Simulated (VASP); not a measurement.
# Gap, carriers and strain in K2Se, part 8 of 8

The runs below take K2Se at its given cell and follow the band edges through several levels. The start is a cell from a database of measured crystal structures.

VASP 6.6.1, plane waves and PAW; the level of theory is named at each step.

So far, least gap on mesh and path (eV): step 3 (bands on a dense mesh) 1.90; step 8 (k-mesh 6×6×6, points per path segment 16) 1.90; step 10 (k-mesh 6×6×6, points per path segment 16, strain hydrostatic …) 1.93; step 14 (k-mesh 6×6×6, points per path segment 16, strain along x -0.5 %) 1.91; step 16 (k-mesh 6×6×6, points per path segment 16, strain along x 0.5 %) 1.89.

**18. Orbitals for bands with HSE06**

This step: PBE; plane waves and PAW (K_sv, Se) (VASP 6.6.1).

The hybrid starts from PBE orbitals, which saves many expensive cycles.

Contents of INCAR:

```
SYSTEM = K2Se
PREC = Accurate
ENCUT = 400
EDIFF = 1E-05
NELM = 100
ISMEAR = 0
SIGMA = 0.02
LREAL = .FALSE.
ALGO = Normal
GGA = PE
NBANDS = 18
LORBIT = 11
LWAVE = .TRUE.
LCHARG = .FALSE.
KPAR = 4
```

Contents of POSCAR:

```
K2Se
1.0
    0.0000000000      3.8380000000      3.8380000000
    3.8380000000      0.0000000000      3.8380000000
    3.8380000000      3.8380000000      0.0000000000
K Se
2 1
Direct
    0.2500000000      0.2500000000      0.2500000000
    0.7500000000      0.7500000000      0.7500000000
    0.0000000000      0.0000000000      0.0000000000
```

Contents of KPOINTS:

```
Automatic mesh
0
Gamma
4 4 4
0 0 0
```

The projector-augmented-wave data sets are K_sv and Se (LDA family, release 64).

Command:

```console
> mpirun -np 4 vasp_std
```

Output:

```text
[banner, memory and clock lines left out]
running    4 mpi-ranks, on    1 nodes
 distrk:  each k-point on    1 cores,    4 groups
 distr:  one band on    1 cores,    1 groups

 POSCAR found type information on POSCAR K Se
 POSCAR found :  2 types and       3 ions
|                                                                             |
|               ----> ADVICE to this user running VASP <----                  |
|                                                                             |
|     You enforced a specific xc type in the INCAR file but a different       |
|     [... a line on the potential file left out ...]
|     I HOPE YOU KNOW WHAT YOU ARE DOING!                                     |
|                                                                             |

 LDA part: xc-table for (Slater+PW92), standard interpolation
 POSCAR, INCAR and KPOINTS ok, starting setup
 FFT: planning ... GRIDC
 FFT: planning ... GRID_SOFT
 FFT: planning ... GRID
 WAVECAR not read
 entering main loop
       N       E                     dE             d eps       ncg     rms          rms(c)
DAV:   1     0.138624380299E+03    0.13862E+03   -0.94988E+03   288   0.936E+02
DAV:   2     0.275963800746E+01   -0.13586E+03   -0.13304E+03   310   0.294E+02
DAV:   3    -0.961335197739E+01   -0.12373E+02   -0.12336E+02   526   0.677E+01
DAV:   4    -0.988089165251E+01   -0.26754E+00   -0.26744E+00   400   0.944E+00
DAV:   5    -0.989075514307E+01   -0.98635E-02   -0.98630E-02   470   0.130E+00    0.474E+00
DAV:   6    -0.894887726176E+01    0.94188E+00   -0.22685E+00   366   0.540E+00    0.359E+00
DAV:   7    -0.885513114823E+01    0.93746E-01   -0.95391E-01   360   0.304E+00    0.237E+00
DAV:   8    -0.888598967940E+01   -0.30859E-01   -0.24748E-01   324   0.200E+00    0.951E-01
DAV:   9    -0.887189254610E+01    0.14097E-01   -0.52519E-02   366   0.691E-01    0.448E-01
DAV:  10    -0.887491125176E+01   -0.30187E-02   -0.11217E-02   308   0.404E-01    0.172E-01
DAV:  11    -0.887526130805E+01   -0.35006E-03   -0.11308E-03   396   0.114E-01    0.118E-01
DAV:  12    -0.887547121418E+01   -0.20991E-03   -0.39358E-04   308   0.788E-02    0.151E-01
DAV:  13    -0.887543039647E+01    0.40818E-04   -0.18020E-04   336   0.516E-02    0.343E-02
DAV:  14    -0.887543118250E+01   -0.78603E-06   -0.30349E-05   248   0.204E-02
   1 F= -.88754312E+01 E0= -.88754312E+01  d E =-.282264E-14
 writing wavefunctions
```

It took 6.2 s on 4 MPI ranks of AMD EPYC 7R43, shared host; peak memory 0.66 GiB; 22 s of CPU time.

Parts of OUTCAR (step 18):

```text
   k-points           NKPTS =      8   k-points in BZ     NKDIM =      8   number of bands    NBANDS=     18

   NELECT =      24.0000    total number of electrons

 E-fermi :  -0.4572

 k-point     1 :       0.0000    0.0000    0.0000
  band No.  band energies     occupation
    ...
      8     -13.3116      2.00000
      9     -10.5909      2.00000
     10      -0.6926      2.00000
     11      -0.6926      2.00000
     12      -0.6926      2.00000
     13       1.5899      0.00000
     14       4.7631      0.00000
     15       4.7631      0.00000
     16       6.7730      0.00000
     17       6.7730      0.00000
    ...

  Total        0.3472514      0.3472514      0.3472514      0.0000000      0.0000000     -0.0000000
  in kB        4.9205049      4.9205049      4.9205049      0.0000000      0.0000000     -0.0000000
  external PRESSURE =       4.9205049 kB  Pullay stress =       0.0000000 kB

  FREE ENERGIE OF THE ION-ELECTRON SYSTEM (eV)
  ---------------------------------------------------
  free  energy   TOTEN  =        -8.8754311825 eV

  energy  without entropy=       -8.8754311825  energy(sigma->0) =       -8.87543118

[... 7 parts as in an earlier step ...]

[... 10 further parts left out ...]
```

The PAW data sets were made with LDA, a small mismatch for this functional.

A gap read on the k-mesh alone can miss the band edges.

This step gave:

```
SCF cycles                     : 14
bands                          : 18
irreducible k-points           : 8
symmetry operations            : 48
free energy (TOTEN)            : -8.875 eV
Fermi energy                   : -0.4572 eV
pressure                       : 0.4921 GPa
valence top at k               : 0.5, 0.5, 0
gap on the k-mesh              : 2.150 eV
least direct gap on the k-mesh : 2.283 eV
```

At this level the gap is 2.15 eV on the k-mesh of the self-consistent run, which can miss the band edges.

**19. Bands with HSE06**

This step: HSE06; plane waves and PAW (K_sv, Se) (VASP 6.6.1).

A quarter of screened exact exchange corrects much of the semilocal gap error; its cost forces a coarser mesh.

Contents of INCAR:

```
SYSTEM = K2Se
PREC = Accurate
ENCUT = 400
EDIFF = 1E-06
NELM = 100
ISMEAR = 0
SIGMA = 0.02
LREAL = .FALSE.
ALGO = Normal
LHFCALC = .TRUE.
AEXX = 0.25
GGA = PE
HFSCREEN = 0.2
LASPH = .TRUE.
NBANDS = 18
PRECFOCK = Fast
LORBIT = 11
LWAVE = .FALSE.
LCHARG = .FALSE.
KPAR = 4
ISIF = 2
```

POSCAR is that of step 18.

KPOINTS is that of step 18.

Contents of KPOINTS_OPT:

```
Line mode
8
Line-mode
Reciprocal
  0.00000000   0.00000000   0.00000000 GAMMA
  0.50000000   0.00000000   0.50000000 X

  0.50000000   0.00000000   0.50000000 X
  0.50000000   0.25000000   0.75000000 W

  0.50000000   0.25000000   0.75000000 W
  0.37500000   0.37500000   0.75000000 K

  0.37500000   0.37500000   0.75000000 K
  0.00000000   0.00000000   0.00000000 GAMMA

  0.00000000   0.00000000   0.00000000 GAMMA
  0.50000000   0.50000000   0.50000000 L

  0.50000000   0.50000000   0.50000000 L
  0.62500000   0.25000000   0.62500000 U

  0.62500000   0.25000000   0.62500000 U
  0.50000000   0.25000000   0.75000000 W

  0.50000000   0.25000000   0.75000000 W
  0.50000000   0.50000000   0.50000000 L

  0.50000000   0.50000000   0.50000000 L
  0.37500000   0.37500000   0.75000000 K

  0.62500000   0.25000000   0.62500000 U
  0.50000000   0.00000000   0.50000000 X
```

The WAVECAR or CHGCAR of an earlier step is read.

Command:

```console
> mpirun -np 4 vasp_std
```

Output:

```text
[banner, memory and clock lines left out]
running    4 mpi-ranks, on    1 nodes
 distrk:  each k-point on    1 cores,    4 groups
 distr:  one band on    1 cores,    1 groups

 POSCAR found type information on POSCAR K Se
 POSCAR found :  2 types and       3 ions
 [... a notice as in an earlier step ...]

 LDA part: xc-table for (Slater+PW92), standard interpolation
 found WAVECAR, reading the header
 POSCAR, INCAR and KPOINTS ok, starting setup
 FFT: planning ... GRIDC
 FFT: planning ... GRID_SOFT
 FFT: planning ... GRID
 reading WAVECAR
 the WAVECAR file was read successfully
 initial charge from wavefunction
 entering main loop
       N       E                     dE             d eps       ncg     rms          rms(c)
DAV:   1    -0.102940268756E+02   -0.10294E+02   -0.46776E-01   298   0.540E+00    0.211E+00
DAV:   2    -0.102978986412E+02   -0.38718E-02   -0.21945E-02   380   0.674E-01    0.145E+00
DAV:   3    -0.102965964298E+02    0.13022E-02   -0.21029E-03   368   0.256E-01    0.824E-01
DAV:   4    -0.102962952254E+02    0.30120E-03   -0.81985E-04   408   0.128E-01    0.465E-01
DAV:   5    -0.102962337316E+02    0.61494E-04   -0.14636E-04   474   0.548E-02    0.259E-01
DAV:   6    -0.102962161707E+02    0.17561E-04   -0.27412E-05   338   0.249E-02    0.143E-01
DAV:   7    -0.102962137980E+02    0.23726E-05   -0.90917E-06   250   0.160E-02    0.786E-02
DAV:   8    -0.102962160801E+02   -0.22821E-05   -0.37379E-06   256   0.112E-02    0.432E-02
DAV:   9    -0.102962187436E+02   -0.26635E-05   -0.18913E-06   248   0.761E-03    0.238E-02
DAV:  10    -0.102962208268E+02   -0.20833E-05   -0.11056E-06   252   0.546E-03    0.131E-02
DAV:  11    -0.102962222784E+02   -0.14516E-05   -0.63242E-07   258   0.383E-03    0.739E-03
DAV:  12    -0.102962232080E+02   -0.92959E-06   -0.36316E-07   238   0.281E-03
   1 F= -.10296223E+02 E0= -.10296223E+02  d E =-.886218E-30
 Start KPOINTS_OPT (optional k-point list driver)
k-point batch [1-8\80]
       N       E                     dE             ncg
DAV:   1    -0.140603917759E+04   -0.37882E+04      288
DAV:   2    -0.264323803501E+04   -0.12372E+04      302
DAV:   3    -0.276117991244E+04   -0.11794E+03      480
DAV:   4    -0.276694932840E+04   -0.57694E+01      412
DAV:   5    -0.276721574203E+04   -0.26641E+00      488
DAV:   6    -0.276722128174E+04   -0.55397E-02      424
DAV:   7    -0.276722136666E+04   -0.84920E-04      480
DAV:   8    -0.276722136871E+04   -0.20547E-05      424
DAV:   9    -0.276722136874E+04   -0.31744E-07      350
[...]
k-point batch [73-80\80]
       N       E                     dE             ncg
DAV:   1    -0.139344777738E+04   -0.58155E+04      288
DAV:   2    -0.263939683343E+04   -0.12459E+04      298
DAV:   3    -0.276314935562E+04   -0.12375E+03      510
DAV:   4    -0.276937110674E+04   -0.62218E+01      416
DAV:   5    -0.276962882469E+04   -0.25772E+00      504
DAV:   6    -0.276963364807E+04   -0.48234E-02      414
DAV:   7    -0.276963370897E+04   -0.60901E-04      494
DAV:   8    -0.276963371023E+04   -0.12594E-05      336
DAV:   9    -0.276963371027E+04   -0.41052E-07      366
```

It took 15 min on 4 MPI ranks; peak memory 1.2 GiB.

OUTCAR, selected parts (step 19):

```text
   k-points           NKPTS =      8   k-points in BZ     NKDIM =     64   number of bands    NBANDS=     18

   NELECT =      24.0000    total number of electrons

  exchange ACFDT corr.  =         0.00000000  see jH, gK, PRB 81, 115126

 E-fermi :  -1.0570

 k-point     1 :       0.0000    0.0000    0.0000
  band No.  band energies     occupation
    ...
      8     -15.0217      2.00000
      9     -12.1558      2.00000
     10      -1.3297      2.00000
     11      -1.3297      2.00000
     12      -1.3297      2.00000
     13       1.8152      0.00000
     14       5.2841      0.00000
     15       5.2841      0.00000
     16       7.3332      0.00000
     17       7.3332      0.00000
    ...

  Total        0.1354981      0.1354981      0.1354981      0.0000000      0.0000000     -0.0000000
  in kB        1.9199892      1.9199892      1.9199892      0.0000000      0.0000000     -0.0000000
  external PRESSURE =       1.9199892 kB  Pullay stress =       0.0000000 kB

 POSITION                                       TOTAL-FORCE (eV/Angst)
 -----------------------------------------------------------------------------------
      1.91900      1.91900      1.91900         0.000000     -0.000000      0.000000
      5.75700      5.75700      5.75700         0.000000      0.000000     -0.000000
      0.00000      0.00000      0.00000        -0.000000     -0.000000     -0.000000
 -----------------------------------------------------------------------------------
    total drift:                                0.000000      0.000001      0.000000

  FREE ENERGIE OF THE ION-ELECTRON SYSTEM (eV)
  ---------------------------------------------------
  free  energy   TOTEN  =       -10.2962232080 eV

  energy  without entropy=      -10.2962232080  energy(sigma->0) =      -10.29622321

[... 7 parts as in an earlier step ...]

[... 9 further parts left out ...]
```

The k-mesh is coarse for exact exchange; levels may shift by about 0.1 eV on a finer one.

Numbers from this step:

```yaml
scf_cycles: 12
free_energy_toten: -10.30 eV
fermi_energy: -1.057 eV
pressure: 0.1920 GPa
least_gap_on_mesh_and_path: 3.029 eV
least_direct_gap_on_mesh_and_path: 3.145 eV
valence_top_at_k: 0.5893, 0.1786, 0.5893
```

Electronic bands along the path, in eV, zero at the valence-band top; v1 is the highest filled band, c1 the lowest empty one:

```
          point     v3     v2     v1    c1    c2    c3    c4
              Γ  -0.12  -0.12  -0.12  3.03  6.50  6.50  8.55
0.43 of the way  -0.48  -0.07  -0.07  4.12  5.95  6.86  7.45
              X  -0.78   0.00   0.00  4.25  6.04  7.70  7.73
0.43 of the way  -0.70  -0.09  -0.01  4.34  6.17  7.37  7.86
              W  -0.40  -0.40  -0.02  4.52  6.66  6.66  7.36
0.43 of the way  -0.52  -0.29  -0.02  4.52  6.41  6.95  7.42
              K  -0.58  -0.23   0.00  4.52  6.24  7.26  7.50
0.57 of the way  -0.46  -0.11  -0.06  4.22  6.37  6.41  7.79
              Γ  -0.12  -0.12  -0.12  3.03  6.50  6.50  8.55
0.43 of the way  -0.41  -0.08  -0.08  3.88  6.49  6.49  7.55
              L  -0.68  -0.02  -0.02  5.51  5.65  6.61  6.61
0.43 of the way  -0.61  -0.15  -0.01  5.15  5.86  6.80  6.87
              U  -0.58  -0.23   0.00  4.52  6.24  7.26  7.50
0.43 of the way  -0.54  -0.27  -0.01  4.52  6.34  7.05  7.45
              W  -0.40  -0.40  -0.02  4.52  6.66  6.66  7.36
0.43 of the way  -0.52  -0.27  -0.01  4.83  6.23  6.83  7.04
              L  -0.68  -0.02  -0.02  5.51  5.65  6.61  6.61
0.43 of the way  -0.61  -0.15  -0.01  5.15  5.86  6.80  6.87
              K  -0.58  -0.23   0.00  4.52  6.24  7.26  7.50
      jump to U  -0.58  -0.23   0.00  4.52  6.24  7.26  7.50
0.43 of the way  -0.71  -0.09   0.00  4.34  6.14  7.49  7.75
              X  -0.78   0.00   0.00  4.25  6.04  7.69  7.73
```

Of the projections kept (K, Se), the largest for each band there; the rest of the weight can lie on other orbitals:

```
point       v3       v2       v1       c1       c2       c3      c4
    Γ  Se 0.95  Se 0.94  Se 0.94  Se 0.52   K 0.92   K 0.92  K 0.71
    X  Se 0.93  Se 0.93  Se 0.93   K 0.89   K 0.89  Se 0.65  K 1.00
    W  Se 0.92  Se 0.92  Se 0.93   K 0.77   K 0.69   K 0.69  K 0.82
    K  Se 0.92  Se 0.92  Se 0.93   K 0.77   K 0.74   K 0.50  K 0.87
    Γ  Se 0.95  Se 0.94  Se 0.94  Se 0.52   K 0.92   K 0.92  K 0.71
    L  Se 0.91  Se 0.94  Se 0.94   K 0.64  Se 0.62   K 0.89  K 0.89
```

The electronic bands as a text plot (rows in eV, shown from -0.8 to 6.6 only):

```
    6.4 |++    +    ++ ++   ++++++++++++      + ++  +        +
    6.1 |  ++   ++++     +++++          +    + +     +     ++ +++
    5.8 |    ++                          + ++         + + +
    5.5 |                                +++           +++
    5.2 |                               +   +        ++   +
    4.9 |                 ++++         +     +             ++
    4.6 |    +++     +++++                    +++++++        ++
    4.3 |   +   +++++         +       +                        ++
    4.0 |                            +
    3.7 |  +                   +
    3.3 |                       ++  +
    3.0 |++                       ++
    2.7 |
    2.4 |
    2.1 |
    1.8 |
    1.5 |
    1.2 |
    0.9 |
    0.6 |
    0.3 |
    0.0 |********************************************************
   -0.3 | **         *******  ****  **       *********     ****
   -0.6 |   ********** *** ***        ************   ************
         Γ       X    W  K        Γ      L     U  W     L   K|U X
```

At this level the gap is 3.03 eV.

**20. Summary of results**

| Property | Result |
| --- | --- |
| gap, LDA | 1.90 eV |
| gap with spin-orbit coupling | 1.81 eV |
| gap, HSE06 without spin-orbit coupling | 3.03 eV |
| electron masses, over edge bands and x, y, z, with spin-orbit coupling | 0.30 to 0.30 electron masses |
| hole masses, over edge bands and x, y, z, with spin-orbit coupling | 2.0 to 8.2 electron masses |
| mean electronic dielectric constant | 3.42 |

In words: In this Fm-3m structure, which need not be the stable phase, the LDA gap is 1.90 eV and indirect; the smallest direct gap is 2.05 eV. Spin-orbit coupling changes the gap by -0.09 eV. HSE06, on a coarser mesh, gives 3.03 eV, 1.12 eV more. The two step lengths give masses within 1 % of each other, so the edges are near parabolic along x, y and z; other directions were not tested. The strain series leaves spin-orbit coupling out, which changes how the degenerate top splits under uniaxial strain, so those slopes would differ with it. Stretching all axes by 0.5 % moves the gap by -30 meV. Where a small direct gap sets a mass, a semilocal functional that makes the gap too small makes the mass too light; phonons, excitons and temperature are left out.

[Lines on the potential files, build, host, timing and source positions are cut from VASP's logs without a mark.]

[Logs are printed without paths, hosts, clocks, repeated set-up lines and the standing remarks that a program may print on its own settings, such as how far it seeks lower states.]

[Hosts, paths, dates, database ids (printed as entryN), source tags and the programs' standing remarks are cut or masked in the printed files.]

[In band tables of VASP the shares of atoms and orbitals are scaled to a sum of 1 inside the atoms' spheres.]
